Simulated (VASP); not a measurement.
# KSr3 (Fm-3m) in VASP: relaxation of volume and atoms at fixed shape with PBEsol

Aim: the relaxation of volume and atoms at fixed shape of KSr3 with PBEsol.

All numbers are computed with VASP 6.6.1; they aren't measurements. Logs are shortened: lines on timing, memory, paths and dates and some standing lists are left out, and cuts for length are marked.

**1. The cell of the first run**

Symmetry: Fm-3m, No. 225, cubic system. The conventional cell has a = 9.791 Å, b = 9.791 Å, c = 9.791 Å, α = 90.00°, β = 90.00°, γ = 90.00°. Within 5.6 Å of K (site symmetry m-3m) lie 14 Sr at 4.24 to 4.90 Å. Within 5.6 Å of Sr (site symmetry -43m) lie 4 K at 4.24 Å and 10 Sr at 4.24 to 4.90 Å. Sr (site symmetry m-3m) has 8 Sr at 4.24 Å and 6 K at 4.90 Å within 5.6 Å.

**2. Relaxation of volume and atoms at fixed shape, PBEsol**

Input file INCAR:

```
SYSTEM = KSr3
  PREC = Accurate
  ENCUT = 600
  EDIFF = 1E-7
  ISMEAR = -1
  SIGMA = 0.05
  LREAL = .FALSE.
  LASPH = .TRUE.
  NELM = 60
  ALGO = Normal
  ISIF = 8
  LWAVE = .FALSE.
  LCHARG = .FALSE.
  GGA = PS
  IBRION = 2
  NSW = 80
  EDIFFG = -0.03
```

Input file KPOINTS:

```
regular mesh
0
G
  4 4 4
  0 0 0
```

Input file POSCAR:

```
KSr3
1.0
    0.0000000000      4.8953300000      4.8953300000
    4.8953300000      0.0000000000      4.8953300000
    4.8953300000      4.8953300000      0.0000000000
K Sr
1 3
Direct
    0.0000000000      0.0000000000      0.0000000000
    0.2500000000      0.2500000000      0.2500000000
    0.7500000000      0.7500000000      0.7500000000
    0.5000000000      0.5000000000      0.5000000000
```

Potentials or basis: VASP PAW PBE potentials, release 64 (K_sv, Sr_sv).

Started as:

```console
$ cat potpaw_PBE.64/K_sv/POTCAR potpaw_PBE.64/Sr_sv/POTCAR > POTCAR
$ mpirun -np 1 vasp_std > vasp.out
```

OUTCAR:

```text
SYSTEM = KSr3
   PREC = Accurate
   ENCUT = 600
   EDIFF = 1E-7
   ISMEAR = -1
   LREAL = .FALSE.
   LASPH = .TRUE.
   NELM = 60
   ISIF = 8
   GGA = PS
   IBRION = 2
   NSW = 80
   EDIFFG = -0.03

 ion  position               nearest neighbor table
   1  0.000  0.000  0.000-   3 4.24   3 4.24   3 4.24   2 4.24   2 4.24   2 4.24   3 4.24   2 4.24

   2  0.250  0.250  0.250-   1 4.24   1 4.24   1 4.24   4 4.24   4 4.24   4 4.24   4 4.24   1 4.24
                             3 4.90   3 4.90   3 4.90   3 4.90   3 4.90   3 4.90
   3  0.750  0.750  0.750-   4 4.24   4 4.24   4 4.24   1 4.24   1 4.24   1 4.24   4 4.24   1 4.24
                             2 4.90   2 4.90   2 4.90   2 4.90   2 4.90   2 4.90
   4  0.500  0.500  0.500-   2 4.24   2 4.24   2 4.24   3 4.24   3 4.24   3 4.24   3 4.24   2 4.24

  LATTYP: Found a face centered cubic cell.
 ALAT       =     9.7906600000

  Lattice vectors:

 A1 = (   0.0000000000,   4.8953300000,   4.8953300000)
 A2 = (   4.8953300000,   0.0000000000,   4.8953300000)
 A3 = (   4.8953300000,   4.8953300000,   0.0000000000)

Analysis of symmetry for initial positions (statically):
=====================================================================
 Subroutine PRICEL returns:
 Original cell was already a primitive cell.

 Routine SETGRP: Setting up the symmetry group for a
 face centered cubic supercell.

 Subroutine GETGRP returns: Found 48 space group operations
 (whereof 48 operations were pure point group operations)
 out of a pool of 48 trial point group operations.

The static configuration has the point symmetry O_h .

Analysis of symmetry for dynamics (positions and initial velocities):
=====================================================================
 Subroutine PRICEL returns:
 Original cell was already a primitive cell.

 Routine SETGRP: Setting up the symmetry group for a
 face centered cubic supercell.

 Subroutine GETGRP returns: Found 48 space group operations
 (whereof 48 operations were pure point group operations)
 out of a pool of 48 trial point group operations.

The dynamic configuration has the point symmetry O_h .

 Subroutine INISYM returns: Found 48 space group operations
 (whereof 48 operations are pure point group operations),
 and found     1 'primitive' translations

----------------------------------------------------------------------------------------

                                     Primitive cell

  volume of cell :     234.6259

  direct lattice vectors                    reciprocal lattice vectors
     0.000000000  4.895330000  4.895330000    -0.102138160  0.102138160  0.102138160
     4.895330000  0.000000000  4.895330000     0.102138160 -0.102138160  0.102138160
     4.895330000  4.895330000  0.000000000     0.102138160  0.102138160 -0.102138160

  length of vectors
     6.923042078  6.923042078  6.923042078     0.176908483  0.176908483  0.176908483

  position of ions in fractional coordinates (direct lattice)
     0.000000000  0.000000000  0.000000000
     0.250000000  0.250000000  0.250000000
     0.750000000  0.750000000  0.750000000
     0.500000000  0.500000000  0.500000000

  ion indices of the primitive-cell ions
   primitive index   ion index
                 1           1
                 2           2
                 3           3
                 4           4

----------------------------------------------------------------------------------------

 KPOINTS: regular mesh

Automatic generation of k-mesh.
 Grid dimensions read from file:
 generate k-points for:    4    4    4

 Generating k-lattice:

  Cartesian coordinates                     Fractional coordinates (reciprocal lattice)
    -0.025534540  0.025534540  0.025534540     0.250000000  0.000000000  0.000000000
     0.025534540 -0.025534540  0.025534540     0.000000000  0.250000000  0.000000000
     0.025534540  0.025534540 -0.025534540     0.000000000  0.000000000  0.250000000

  Length of vectors
     0.044227121  0.044227121  0.044227121

  Shift w.r.t. Gamma in fractional coordinates (k-lattice)
     0.000000000  0.000000000  0.000000000

 Subroutine IBZKPT returns following result:
 ===========================================

 Found      8 irreducible k-points:

 Following reciprocal coordinates:
            Coordinates               Weight
  0.000000  0.000000  0.000000      1.000000
  0.250000  0.000000  0.000000      8.000000
  0.500000  0.000000  0.000000      4.000000
  0.250000  0.250000  0.000000      6.000000
  0.500000  0.250000  0.000000     24.000000
 -0.250000  0.250000  0.000000     12.000000
  0.500000  0.500000  0.000000      3.000000
 -0.250000  0.500000  0.250000      6.000000
   k-points           NKPTS =      8   k-points in BZ     NKDIM =      8   number of bands    NBANDS=     23
   number of dos      NEDOS =    301   number of ions     NIONS =      4
   total plane-waves  NPLWV = 175616
   dimension x,y,z NGX =    56 NGY =   56 NGZ =   56
   dimension x,y,z NGXF=   112 NGYF=  112 NGZF=  112
   ions per type =               1   3
   NGX,Y,Z   is equivalent  to a cutoff of  13.45, 13.45, 13.45 a.u.
   NGXF,Y,Z  is equivalent  to a cutoff of  26.90, 26.90, 26.90 a.u.
 SYSTEM =  KSr3
   PREC   = accura    normal or accurate (medium, high low for compatibility)
   ISTART =      0    job   : 0-new  1-cont  2-samecut
   ICHARG =      2    charge: 1-file 2-atom 10-const
   ISPIN  =      1    spin polarized calculation?
   LNONCOLLINEAR =      F non collinear calculations
   LSORBIT =      F    spin-orbit coupling
   LASPH  =      T    aspherical Exc in radial PAW
   ENCUT  =  600.0 eV  44.10 Ry    6.64 a.u.  13.83 13.83 13.83*2*pi/ulx,y,z
   NELM   =     60;   NELMIN=  2; NELMDL= -5     # of ELM steps
   EDIFF  = 0.1E-06   stopping-criterion for ELM
   LREAL  =      F    real-space projection
   EDIFFG = -.3E-01   stopping-criterion for IOM
   NSW    =     80    number of steps for IOM
   IBRION =      2    ionic relax: 0-MD 1-quasi-New 2-CG
   NFREE  =      1    steps in history (QN), initial steepest desc. (CG)
   ISIF   =      8    stress and relaxation
   ISYM   =      2    0-nonsym 1-usesym 2-fastsym
   POTIM  = 0.5000    time-step for ionic-motion
   TEBEG  =    0.0;   TEEND  =   0.0 temperature during run
   PSTRESS=    0.0 pullay stress
   NELECT =      39.0000    total number of electrons
   NUPDOWN=      -1.0000    fix difference up-down
   EMIN   =  10.00;   EMAX   =-10.00  energy-range for DOS
   EFERMI =   0.00;   METHOD = LEGACY
   ISMEAR =    -1;   SIGMA  =   0.05  broadening in eV -4-tet -1-fermi 0-gaus
   EFERMI_NEDOS =   21; number of points for ismear=-14 and -15
   IALGO  =     38    algorithm
   IMIX   =      4    mixing-type and parameters
     AMIX     =   0.40;   BMIX     =  1.00
     AMIX_MAG =   1.60;   BMIX_MAG =  1.00
  volume/ion in A,a.u.               =      58.66       395.83
  Fermi-wavevector in a.u.,A,eV,Ry     =   0.900128  1.700996 11.023860  0.810231
  Thomas-Fermi vector in A             =   2.023048
   LORBIT       =      0    0 simple, 1 ext, 2 COOP (PROOUT), +10 PAW based schemes
   GGA     = PS    functional components
   LHFCALC =     F    Hartree Fock is set to
   AEXX    =    0.0000 exact exchange contribution
   IVDW    =     0    specifies the selected vdW correction
   LEPSILON=     F    determine dielectric tensor
   LRPA    =     F    only Hartree local field effects (RPA)
 conjugate gradient relaxation of ions
 non-spin polarized calculation
  energy-cutoff  :      600.00
  volume of cell :      234.63
 maximum number of plane-waves:      7884
   NGX = 27   NGY = 27   NGZ = 27

--------------------------------------- Ionic step        1  -------------------------------------------

 number of electron      38.9999999 magnetization

 Free energy of the ion-electron system (eV)
  ---------------------------------------------------
  ext. energy  EPLUGINS =         0.00000000
  ---------------------------------------------------
  free energy    TOTEN  =        -6.22175932 eV

  energy without entropy =       -6.19311318  energy(sigma->0) =       -6.20743625

------------------------ aborting loop because EDIFF is reached ----------------------------------------

  FORCE on cell =-STRESS in cart. coord.  units (eV):
  Direction    XX          YY          ZZ          XY          YZ          ZX
  --------------------------------------------------------------------------------------
  -------------------------------------------------------------------------------------
  Total       -0.8706448     -0.8706448     -0.8706448     -0.0000000      0.0000000     -0.0000000
  in kB       -5.9453259     -5.9453259     -5.9453259     -0.0000000      0.0000000     -0.0000000
  external PRESSURE =      -5.9453259 kB  Pullay stress =       0.0000000 kB

 VOLUME and BASIS-vectors are now :
 -----------------------------------------------------------------------------
  energy-cutoff  :      600.00
  volume of cell :      234.63
      direct lattice vectors                 reciprocal lattice vectors
     0.000000000  4.895330000  4.895330000    -0.102138160  0.102138160  0.102138160
     4.895330000  0.000000000  4.895330000     0.102138160 -0.102138160  0.102138160
     4.895330000  4.895330000  0.000000000     0.102138160  0.102138160 -0.102138160
[... 39 lines left out ...]
 POSITION                                       TOTAL-FORCE (eV/Angst)
 -----------------------------------------------------------------------------------
      0.00000      0.00000      0.00000        -0.000000     -0.000000     -0.000000
      2.42196      2.42196      2.42196        -0.000000     -0.000000      0.000000
      7.26589      7.26589      7.26589         0.000000      0.000000      0.000000
      4.84393      4.84393      4.84393        -0.000000     -0.000000     -0.000000
 -----------------------------------------------------------------------------------
    total drift:                                0.000000      0.000000      0.000000

  FREE ENERGIE OF THE ION-ELECTRON SYSTEM (eV)
  ---------------------------------------------------
  free  energy   TOTEN  =        -6.2429396833 eV

  energy  without entropy=       -6.2157265177  energy(sigma->0) =       -6.22933310

--------------------------------------- Ionic step        3  -------------------------------------------

 number of electron      39.0000001 magnetization

 Free energy of the ion-electron system (eV)
  ---------------------------------------------------
  ext. energy  EPLUGINS =         0.00000000
  ---------------------------------------------------
  free energy    TOTEN  =        -6.25079356 eV

  energy without entropy =       -6.22444774  energy(sigma->0) =       -6.23762065

 E-fermi :   1.2778     XC(G=0):  -7.2094

 val. band max:        1.1034683703   @ k =   0.2500   0.2500   0.0000
 cond. band min:       1.2885811259   @ k =  -0.2500   0.2500   0.0000
 fundamental gap:      0.1851127556
 Fermi energy:         1.2778207911

 k-point     1 :       0.0000    0.0000    0.0000
  band No.  band energies     occupation
      1     -35.5465      2.00000
      2     -35.5433      2.00000
      3     -35.4041      2.00000
      4     -29.8653      2.00000
      5     -17.5472      2.00000
      6     -17.5472      2.00000
[... 15 lines left out ...]
     22       1.6733      0.00073
     23       1.8500      0.00002
[... 202 lines left out ...]
 POSITION                                       TOTAL-FORCE (eV/Angst)
 -----------------------------------------------------------------------------------
      0.00000      0.00000      0.00000        -0.000000     -0.000000     -0.000000
      2.39657      2.39657      2.39657         0.000000      0.000000      0.000000
      7.18971      7.18971      7.18971        -0.000000     -0.000000     -0.000000
      4.79314      4.79314      4.79314        -0.000000     -0.000000     -0.000000
 -----------------------------------------------------------------------------------
    total drift:                                0.000000      0.000000      0.000000

  FREE ENERGIE OF THE ION-ELECTRON SYSTEM (eV)
  ---------------------------------------------------
  free  energy   TOTEN  =        -6.2507935645 eV

  energy  without entropy=       -6.2244477432  energy(sigma->0) =       -6.23762065

 reached required accuracy - stopping structural energy minimisation
```

Wall time 2.7 min (1 thread of AMD EPYC 7R13 (Zen 3), shared host); peak memory 0.43 GiB.

Results:

| Property | Result |
| --- | --- |
| Free energy | -6.2508 eV |
| Relaxed volume | 55.06 Å³/atom |
| Relaxed cell | a = 6.779 Å, b = 6.779 Å, c = 6.779 Å, α = 60.00°, β = 60.00°, γ = 60.00° |
| Space group after relaxing (to 0.1 Å) | Fm-3m (No. 225) |
| Energy gained by relaxing | 7.3 meV/atom |
| Ionic steps | 3 |
| Pressure after relaxing | 0.0 GPa |
| Band gap on the k mesh | zero (an odd number of electrons rules out a gap without spin polarisation) |

Step by step:
| step | energy change (eV) | largest force (eV/Å) | pressure (GPa) | volume (Å³) |
| --- | --- | --- | --- | --- |
| 1 | 0.0000 | 0.0000 | -0.59 | 234.63 |
| 2 | -0.0212 | 0.0000 | -0.33 | 227.31 |
| 3 | -0.0290 | 0.0000 | -0.02 | 220.24 |

Final structure:
```cif
data_structure
_symmetry_space_group_name_H-M 'P 1'
_symmetry_Int_Tables_number 1
_cell_length_a 6.7785
_cell_length_b 6.7785
_cell_length_c 6.7785
_cell_angle_alpha 60.000
_cell_angle_beta 60.000
_cell_angle_gamma 60.000
_cell_volume 220.24
loop_
_atom_site_label
_atom_site_type_symbol
_atom_site_fract_x
_atom_site_fract_y
_atom_site_fract_z
_atom_site_occupancy
K1 K 0.00000 0.00000 0.00000 1
Sr1 Sr 0.25000 0.25000 0.25000 1
Sr2 Sr 0.75000 0.75000 0.75000 1
Sr3 Sr 0.50000 0.50000 0.50000 1
```

Levels at points of the mesh, in eV from the Fermi level:
```
           k point  band 16  band 17  band 18  band 19  band 20  band 21  band 22  band 23
(0.00, 0.00, 0.00)   -14.72    -3.48     0.06     0.06     0.40     0.40     0.40     0.57
(0.50, 0.00, 0.00)   -14.72    -2.21    -1.86     0.22     0.22     0.40     0.40     0.43
(0.50, 0.50, 0.00)   -14.72    -1.74    -1.56    -0.88    -0.65     0.33     0.33     1.12
```

Caveat: the PAW data sets were made with another functional, which shifts forces and pressure a little.
